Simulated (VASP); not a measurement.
# MoPt3 (Pm-3m) in VASP: a series of runs

Runs on MoPt3. Level: PBEsol. Tasks: single point.

Everything below comes from runs of VASP 6.6.1. Logs are shortened: lines on timing, memory, paths and dates and some standing lists are left out, and cuts for length are marked.

**1. The cell of the first run**

The structure is cubic, space group Pm-3m (No. 221). The conventional cell has a = 3.926 Å, b = 3.926 Å, c = 3.926 Å, α = 90.00°, β = 90.00°, γ = 90.00°. Within 3.7 Å of Mo (site symmetry m-3m) lie 12 Pt at 2.78 Å. Pt (site symmetry 4/mmm) has 4 Mo at 2.78 Å and 8 Pt at 2.78 Å within 3.7 Å.

**2. Single point, PBEsol**

INCAR reads:

```
ALGO = Normal ; EDIFF = 1E-6
ENCUT = 520 ; GGA = PS
ISIF = 2 ; ISMEAR = 0
LASPH = T ; LCHARG = F
LREAL = F ; LWAVE = F
NBANDS = 30 ; NELM = 80
PREC = Accurate ; SIGMA = 0.1
```

KPOINTS reads:

```
k-points
0
Gamma
  10 10 10
```

POSCAR reads:

```
MoPt3
1.0
    3.9257370961      0.0000000000      0.0000000000
    0.0000000000      3.9257370961      0.0000000000
    0.0000000000      0.0000000000      3.9257370961
Mo Pt
1 3
Direct
    0.0000000000      0.0000000000      0.0000000000
    0.5000000000      0.5000000000      0.0000000000
    0.5000000000      0.0000000000      0.5000000000
    0.0000000000      0.5000000000      0.5000000000
```

Potentials or basis: VASP PAW PBE potentials, release 64 (Mo_sv, Pt).

On the command line:

```console
$ cat potpaw_PBE.64/Mo_sv/POTCAR potpaw_PBE.64/Pt/POTCAR > POTCAR
$ mpirun -np 1 vasp_std > vasp.out
```

OUTCAR:

```text
EDIFF = 1E-6
   ENCUT = 520
   GGA = PS
   ISIF = 2
   ISMEAR = 0
   LASPH = T
   LREAL = F
   NELM = 80
   PREC = Accurate

 ion  position               nearest neighbor table
   1  0.000  0.000  0.000-   2 2.78   3 2.78   4 2.78   3 2.78   4 2.78   2 2.78   4 2.78   4 2.78
                             2 2.78   3 2.78   3 2.78   2 2.78
   2  0.500  0.500  0.000-   1 2.78   3 2.78   4 2.78   3 2.78   4 2.78   1 2.78   3 2.78   3 2.78
                             1 2.78   4 2.78   4 2.78   1 2.78
   3  0.500  0.000  0.500-   1 2.78   2 2.78   4 2.78   1 2.78   2 2.78   2 2.78   4 2.78   2 2.78
                             1 2.78   4 2.78   1 2.78   4 2.78
   4  0.000  0.500  0.500-   1 2.78   2 2.78   3 2.78   1 2.78   2 2.78   1 2.78   3 2.78   1 2.78
                             2 2.78   3 2.78   2 2.78   3 2.78

  LATTYP: Found a simple cubic cell.
 ALAT       =     3.9257370961

  Lattice vectors:

 A1 = (   3.9257370961,   0.0000000000,   0.0000000000)
 A2 = (   0.0000000000,   3.9257370961,   0.0000000000)
 A3 = (   0.0000000000,   0.0000000000,   3.9257370961)

Analysis of symmetry for initial positions (statically):
=====================================================================
 Subroutine PRICEL returns:
 Original cell was already a primitive cell.

 Routine SETGRP: Setting up the symmetry group for a
 simple cubic supercell.

 Subroutine GETGRP returns: Found 48 space group operations
 (whereof 48 operations were pure point group operations)
 out of a pool of 48 trial point group operations.

The static configuration has the point symmetry O_h .

Analysis of symmetry for dynamics (positions and initial velocities):
=====================================================================
 Subroutine PRICEL returns:
 Original cell was already a primitive cell.

 Routine SETGRP: Setting up the symmetry group for a
 simple cubic supercell.

 Subroutine GETGRP returns: Found 48 space group operations
 (whereof 48 operations were pure point group operations)
 out of a pool of 48 trial point group operations.

The dynamic configuration has the point symmetry O_h .

 Subroutine INISYM returns: Found 48 space group operations
 (whereof 48 operations are pure point group operations),
 and found     1 'primitive' translations

----------------------------------------------------------------------------------------

                                     Primitive cell

  volume of cell :      60.5012

  direct lattice vectors                    reciprocal lattice vectors
     3.925737096  0.000000000  0.000000000     0.254729233  0.000000000  0.000000000
     0.000000000  3.925737096  0.000000000     0.000000000  0.254729233  0.000000000
     0.000000000  0.000000000  3.925737096     0.000000000  0.000000000  0.254729233

  length of vectors
     3.925737096  3.925737096  3.925737096     0.254729233  0.254729233  0.254729233

  position of ions in fractional coordinates (direct lattice)
     0.000000000  0.000000000  0.000000000
     0.500000000  0.500000000  0.000000000
     0.500000000  0.000000000  0.500000000
     0.000000000  0.500000000  0.500000000

  ion indices of the primitive-cell ions
   primitive index   ion index
                 1           1
                 2           2
                 3           3
                 4           4

----------------------------------------------------------------------------------------

 KPOINTS: k-points

Automatic generation of k-mesh.
 Grid dimensions read from file:
 generate k-points for:   10   10   10

 Generating k-lattice:

  Cartesian coordinates                     Fractional coordinates (reciprocal lattice)
     0.025472923  0.000000000  0.000000000     0.100000000  0.000000000  0.000000000
     0.000000000  0.025472923  0.000000000     0.000000000  0.100000000  0.000000000
     0.000000000  0.000000000  0.025472923     0.000000000  0.000000000  0.100000000

  Length of vectors
     0.025472923  0.025472923  0.025472923

  Shift w.r.t. Gamma in fractional coordinates (k-lattice)
     0.000000000  0.000000000  0.000000000

 Subroutine IBZKPT returns following result:
 ===========================================

 Found     56 irreducible k-points:

 Following reciprocal coordinates:
            Coordinates               Weight
  0.000000  0.000000  0.000000      1.000000
  0.100000  0.000000  0.000000      6.000000
  0.200000  0.000000  0.000000      6.000000
  0.300000  0.000000  0.000000      6.000000
  0.400000  0.000000  0.000000      6.000000
  0.500000  0.000000  0.000000      3.000000
[... 16 lines left out ...]
  0.200000  0.100000  0.100000     24.000000
  0.300000  0.100000  0.100000     24.000000
 [... further k-points ...]
   k-points           NKPTS =     56   k-points in BZ     NKDIM =     56   number of bands    NBANDS=     30
   number of dos      NEDOS =    301   number of ions     NIONS =      4
   total plane-waves  NPLWV =  27000
   dimension x,y,z NGX =    30 NGY =   30 NGZ =   30
   dimension x,y,z NGXF=    60 NGYF=   60 NGZF=   60
   ions per type =               1   3
   NGX,Y,Z   is equivalent  to a cutoff of  12.70, 12.70, 12.70 a.u.
   NGXF,Y,Z  is equivalent  to a cutoff of  25.41, 25.41, 25.41 a.u.
 SYSTEM =  unknown system
   PREC   = accura    normal or accurate (medium, high low for compatibility)
   ISTART =      0    job   : 0-new  1-cont  2-samecut
   ICHARG =      2    charge: 1-file 2-atom 10-const
   ISPIN  =      1    spin polarized calculation?
   LNONCOLLINEAR =      F non collinear calculations
   LSORBIT =      F    spin-orbit coupling
   LASPH  =      T    aspherical Exc in radial PAW
   ENCUT  =  520.0 eV  38.22 Ry    6.18 a.u.   7.30  7.30  7.30*2*pi/ulx,y,z
   NELM   =     80;   NELMIN=  2; NELMDL= -5     # of ELM steps
   EDIFF  = 0.1E-05   stopping-criterion for ELM
   LREAL  =      F    real-space projection
   EDIFFG = 0.1E-04   stopping-criterion for IOM
   NSW    =      0    number of steps for IOM
   IBRION =     -1    ionic relax: 0-MD 1-quasi-New 2-CG
   NFREE  =      0    steps in history (QN), initial steepest desc. (CG)
   ISIF   =      2    stress and relaxation
   ISYM   =      2    0-nonsym 1-usesym 2-fastsym
   POTIM  = 0.5000    time-step for ionic-motion
   TEBEG  =    0.0;   TEEND  =   0.0 temperature during run
   PSTRESS=    0.0 pullay stress
   NELECT =      44.0000    total number of electrons
   NUPDOWN=      -1.0000    fix difference up-down
   EMIN   =  10.00;   EMAX   =-10.00  energy-range for DOS
   EFERMI =   0.00;   METHOD = LEGACY
   ISMEAR =     0;   SIGMA  =   0.10  broadening in eV -4-tet -1-fermi 0-gaus
   EFERMI_NEDOS =   21; number of points for ismear=-14 and -15
   IALGO  =     38    algorithm
   IMIX   =      4    mixing-type and parameters
     AMIX     =   0.40;   BMIX     =  1.00
     AMIX_MAG =   1.60;   BMIX_MAG =  1.00
  volume/ion in A,a.u.               =      15.13       102.07
  Fermi-wavevector in a.u.,A,eV,Ry     =   1.472215  2.782083 29.489490  2.167416
  Thomas-Fermi vector in A             =   2.587256
   LORBIT       =      0    0 simple, 1 ext, 2 COOP (PROOUT), +10 PAW based schemes
   GGA     = PS    functional components
   LHFCALC =     F    Hartree Fock is set to
   AEXX    =    0.0000 exact exchange contribution
   IVDW    =     0    specifies the selected vdW correction
   LEPSILON=     F    determine dielectric tensor
   LRPA    =     F    only Hartree local field effects (RPA)
 non-spin polarized calculation
 Gauss-broadening in eV      SIGMA  =   0.10
  energy-cutoff  :      520.00
  volume of cell :       60.50
 maximum number of plane-waves:      1654
 NGX is ok and might be reduce to    30
   NGX = 15   NGY = 15   NGZ = 15

 number of electron      44.0000007 magnetization

 Free energy of the ion-electron system (eV)
  ---------------------------------------------------
  ext. energy  EPLUGINS =         0.00000000
  ---------------------------------------------------
  free energy    TOTEN  =       -33.20293547 eV

  energy without entropy =      -33.16811343  energy(sigma->0) =      -33.18552445

 E-fermi :  12.0638     XC(G=0): -13.6398

 val. band max:       12.0624003027   @ k =   0.4000   0.3000   0.0000
 cond. band min:      12.0808672028   @ k =   0.4000   0.4000   0.1000
 fundamental gap:      0.0184669001
 Fermi energy:        12.0637748864

 k-point     1 :       0.0000    0.0000    0.0000
  band No.  band energies     occupation
      1     -49.4471      2.00000
      2     -23.5473      2.00000
      3     -23.5473      2.00000
      4     -23.5473      2.00000
      5       1.8179      2.00000
      6       4.6585      2.00000
[... 22 lines left out ...]
     29      20.8619      0.00000
     30      20.8619      0.00000

 k-point     2 :       0.1000    0.0000    0.0000
  band No.  band energies     occupation
      1     -49.4469      2.00000
      2     -23.5509      2.00000
      3     -23.5478      2.00000
      4     -23.5478      2.00000
      5       1.9537      2.00000
      6       4.7253      2.00000
[... 22 lines left out ...]
     29      20.2609      0.00000
     30      21.3400      0.00000

 k-point     3 :       0.2000    0.0000    0.0000
  band No.  band energies     occupation
      1     -49.4464      2.00000
      2     -23.5604      2.00000
      3     -23.5493      2.00000
      4     -23.5493      2.00000
      5       2.3500      2.00000
      6       4.8907      2.00000
[... 22 lines left out ...]
     29      19.4186      0.00000
     30      21.7488      0.00000

 k-point     4 :       0.3000    0.0000    0.0000
  band No.  band energies     occupation
      1     -49.4458      2.00000
      2     -23.5721      2.00000
      3     -23.5510      2.00000
      4     -23.5510      2.00000
      5       2.9679      2.00000
      6       5.0732      2.00000
[... 616 lines left out ...]
     29      20.5809      0.00000
     30      20.5809      0.00000

 k-point    23 :       0.2000    0.1000    0.1000
  band No.  band energies     occupation
      1     -49.4461      2.00000
      2     -23.5617      2.00000
      3     -23.5529      2.00000
      4     -23.5515      2.00000
      5       2.5945      2.00000
      6       5.0732      2.00000
[... 22 lines left out ...]
     29      19.6590      0.00000
     30      20.9279      0.00000

 k-point    24 :       0.3000    0.1000    0.1000
  band No.  band energies     occupation
      1     -49.4456      2.00000
      2     -23.5718      2.00000
      3     -23.5548      2.00000
      4     -23.5528      2.00000
      5       3.1846      2.00000
      6       5.2524      2.00000
[... 22 lines left out ...]
     29      19.1247      0.00000
     30      20.5380      0.00000

 [... further k-points ...]
[... 5 lines left out ...]
  --------------------------------------------------------------------------------------
  -------------------------------------------------------------------------------------
  Total       -0.9394652     -0.9394652     -0.9394652      0.0000000      0.0000000      0.0000000
  in kB      -24.8786987    -24.8786987    -24.8786987      0.0000000      0.0000000      0.0000000
  external PRESSURE =     -24.8786987 kB  Pullay stress =       0.0000000 kB

 VOLUME and BASIS-vectors are now :
 -----------------------------------------------------------------------------
  energy-cutoff  :      520.00
  volume of cell :       60.50
      direct lattice vectors                 reciprocal lattice vectors
     3.925737096  0.000000000  0.000000000     0.254729233  0.000000000  0.000000000
     0.000000000  3.925737096  0.000000000     0.000000000  0.254729233  0.000000000
     0.000000000  0.000000000  3.925737096     0.000000000  0.000000000  0.254729233

 POSITION                                       TOTAL-FORCE (eV/Angst)
 -----------------------------------------------------------------------------------
      0.00000      0.00000      0.00000         0.000000      0.000000      0.000000
      1.96287      1.96287      0.00000         0.000000      0.000000      0.000000
      1.96287      0.00000      1.96287         0.000000      0.000000      0.000000
      0.00000      1.96287      1.96287         0.000000      0.000000      0.000000
 -----------------------------------------------------------------------------------
    total drift:                                0.000000      0.000000     -0.000000

  FREE ENERGIE OF THE ION-ELECTRON SYSTEM (eV)
  ---------------------------------------------------
  free  energy   TOTEN  =       -33.2029354716 eV

  energy  without entropy=      -33.1681134285  energy(sigma->0) =      -33.18552445
```

It took 90 s on 1 thread of Intel Xeon Platinum 8259CL at 2.50GHz (Skylake/Cascade Lake), shared host; peak memory 0.23 GiB.

What came out:

```
Free energy            : -33.2029 eV
Pressure               : -2.5 GPa
Band gap on the k mesh : zero (band 22 reaches 13.35 eV, above the bottom of band 23 at 11.58 eV)
```

Caveat: the PAW data sets were made with another functional, which shifts forces and pressure a little; spin-orbit coupling is left out, which moves the levels of the heavy elements.

**3. Single point, PBEsol**

This run uses another cell than the first one, of 15.76 Å³/atom, 1.042 times its volume.

INCAR reads:

```
SYSTEM = MoPt3
PREC = Accurate
ENCUT = 520
EDIFF = 1E-6
ISMEAR = 0
SIGMA = 0.1
LREAL = .FALSE.
LASPH = .TRUE.
NELM = 60
ALGO = Normal
ISIF = 2
LWAVE = .FALSE.
LCHARG = .FALSE.
GGA = PS
NBANDS = 30
```

KPOINTS reads:

```
Automatic mesh
0
G
  10 10 10
  0 0 0
```

POSCAR reads:

```
MoPt3
1.0
    3.9795210000      0.0000000000      0.0000000000
    0.0000000000      3.9795210000      0.0000000000
    0.0000000000      0.0000000000      3.9795210000
Mo Pt
1 3
Direct
    0.0000000000      0.0000000000      0.0000000000
    0.5000000000      0.5000000000      0.0000000000
    0.5000000000      0.0000000000      0.5000000000
    0.0000000000      0.5000000000      0.5000000000
```

Potentials or basis: VASP PAW PBE potentials, release 64 (Mo_sv, Pt).

On the command line:

```console
$ cat potpaw_PBE.64/Mo_sv/POTCAR potpaw_PBE.64/Pt/POTCAR > POTCAR
$ mpirun -np 1 vasp_std > vasp.out
```

It took 76 s on 1 thread of Intel Xeon Platinum 8259CL at 2.50GHz (Skylake/Cascade Lake), shared host; peak memory 0.23 GiB.

It converged, with:

```yaml
Free_energy: -33.0809 eV
Pressure: -12.9 GPa
Band_gap_on_the_k_mesh: zero (band 22 reaches 12.50 eV, above the bottom of band 23 at 10.90 eV)
```

Levels at points of the mesh, in eV from the Fermi level:
```tsv
k point	band 19	band 20	band 21	band 22	band 23	band 24	band 25	band 26
(0.00, 0.00, 0.00)	-0.10	-0.10	1.19	1.19	1.66	1.66	1.66	2.09
(0.50, 0.00, 0.00)	-2.55	-1.40	-0.81	-0.81	-0.10	-0.05	0.40	2.03
(0.50, 0.50, 0.00)	-2.97	-2.32	-2.17	-0.30	-0.30	-0.25	1.28	1.28
(0.50, 0.50, 0.50)	-0.55	-0.55	-0.41	-0.41	-0.41	0.96	0.96	0.96
```

Caveat: the PAW data sets were made with another functional, which shifts forces and pressure a little; spin-orbit coupling is left out, which moves the levels of the heavy elements.

**4. Single point, PBEsol**

This run uses another cell than the first one, of 16.39 Å³/atom, 1.083 times its volume.

INCAR reads:

```
SYSTEM = MoPt3
PREC = Accurate ; ENCUT = 520
EDIFF = 1E-6 ; ISMEAR = 0
SIGMA = 0.1 ; LREAL = .FALSE.
LASPH = .TRUE. ; NELM = 60
ALGO = Normal ; ISIF = 2
LWAVE = .FALSE. ; LCHARG = .TRUE.
GGA = PS ; LELF = .TRUE.
LVHAR = .TRUE. ; NBANDS = 30
```

KPOINTS is that of step 3.

POSCAR reads:

```
MoPt3
1.0
    4.0318891238      0.0000000000      0.0000000000
    0.0000000000      4.0318891238      0.0000000000
    0.0000000000      0.0000000000      4.0318891238
Mo Pt
1 3
Direct
    0.0000000000      0.0000000000      0.0000000000
    0.5000000000      0.5000000000      0.0000000000
    0.5000000000      0.0000000000      0.5000000000
    0.0000000000      0.5000000000      0.5000000000
```

Potentials or basis: VASP PAW PBE potentials, release 64 (Mo_sv, Pt).

On the command line:

```console
$ cat potpaw_PBE.64/Mo_sv/POTCAR potpaw_PBE.64/Pt/POTCAR > POTCAR
$ mpirun -np 1 vasp_std > vasp.out
```

OUTCAR:

```text
SYSTEM = MoPt3
   PREC = Accurate
   ENCUT = 520
   EDIFF = 1E-6
   ISMEAR = 0
   LREAL = .FALSE.
   LASPH = .TRUE.
   NELM = 60
   ISIF = 2
   GGA = PS

 ion  position               nearest neighbor table
   1  0.000  0.000  0.000-   2 2.85   3 2.85   4 2.85   3 2.85   4 2.85   2 2.85   4 2.85   4 2.85
                             2 2.85   3 2.85   3 2.85   2 2.85
   2  0.500  0.500  0.000-   1 2.85   3 2.85   4 2.85   3 2.85   4 2.85   1 2.85   3 2.85   3 2.85
                             1 2.85   4 2.85   4 2.85   1 2.85
   3  0.500  0.000  0.500-   1 2.85   2 2.85   4 2.85   1 2.85   2 2.85   2 2.85   4 2.85   2 2.85
                             1 2.85   4 2.85   1 2.85   4 2.85
   4  0.000  0.500  0.500-   1 2.85   2 2.85   3 2.85   1 2.85   2 2.85   1 2.85   3 2.85   1 2.85
[... 997 lines left out ...]
  Total       -8.5257905     -8.5257905     -8.5257905     -0.0000000      0.0000000     -0.0000000
  in kB     -208.4104519   -208.4104519   -208.4104519     -0.0000000      0.0000000     -0.0000000
  external PRESSURE =    -208.4104519 kB  Pullay stress =       0.0000000 kB

 VOLUME and BASIS-vectors are now :
 -----------------------------------------------------------------------------
  energy-cutoff  :      520.00
  volume of cell :       65.54
      direct lattice vectors                 reciprocal lattice vectors
     4.031889124  0.000000000  0.000000000     0.248022693  0.000000000  0.000000000
     0.000000000  4.031889124  0.000000000     0.000000000  0.248022693  0.000000000
     0.000000000  0.000000000  4.031889124     0.000000000  0.000000000  0.248022693

 POSITION                                       TOTAL-FORCE (eV/Angst)
 -----------------------------------------------------------------------------------
      0.00000      0.00000      0.00000         0.000000      0.000000      0.000000
      2.01594      2.01594      0.00000         0.000000      0.000000      0.000000
      2.01594      0.00000      2.01594         0.000000      0.000000      0.000000
      0.00000      2.01594      2.01594         0.000000      0.000000      0.000000
 -----------------------------------------------------------------------------------
    total drift:                                0.000000      0.000000     -0.000000

  FREE ENERGIE OF THE ION-ELECTRON SYSTEM (eV)
  ---------------------------------------------------
  free  energy   TOTEN  =       -32.8150127933 eV

  energy  without entropy=      -32.7764150978  energy(sigma->0) =      -32.79571395
```

stdout:

```text
POSCAR found type information on POSCAR MoPt
 POSCAR found :  2 types and       4 ions
 scaLAPACK will be used
 -----------------------------------------------------------------------------
|                                                                             |
|                                                                             |
|     You enforced a specific xc type in the INCAR file but a different       |
|     I HOPE YOU KNOW WHAT YOU ARE DOING!                                     |
|                                                                             |
 -----------------------------------------------------------------------------

 LDA part: xc-table for (Slater+PW92), standard interpolation
 POSCAR, INCAR and KPOINTS ok, starting setup
 FFT: planning ... GRIDC
 FFT: planning ... GRID_SOFT
 FFT: planning ... GRID
 WAVECAR not read
 entering main loop
```

Run time: 88 s. Hardware: 1 thread of Intel Xeon Platinum 8259CL at 2.50GHz (Skylake/Cascade Lake), shared host; peak memory 0.23 GiB.

What came out:

| Item | Value |
| --- | --- |
| Free energy | -32.8150 eV |
| Pressure | -20.8 GPa |
| Band gap on the k mesh | zero (band 22 reaches 11.72 eV, above the bottom of band 23 at 10.29 eV) |

Caveat: the PAW data sets were made with another functional, which shifts forces and pressure a little; spin-orbit coupling is left out, which moves the levels of the heavy elements.

[end of part 1 of 2]
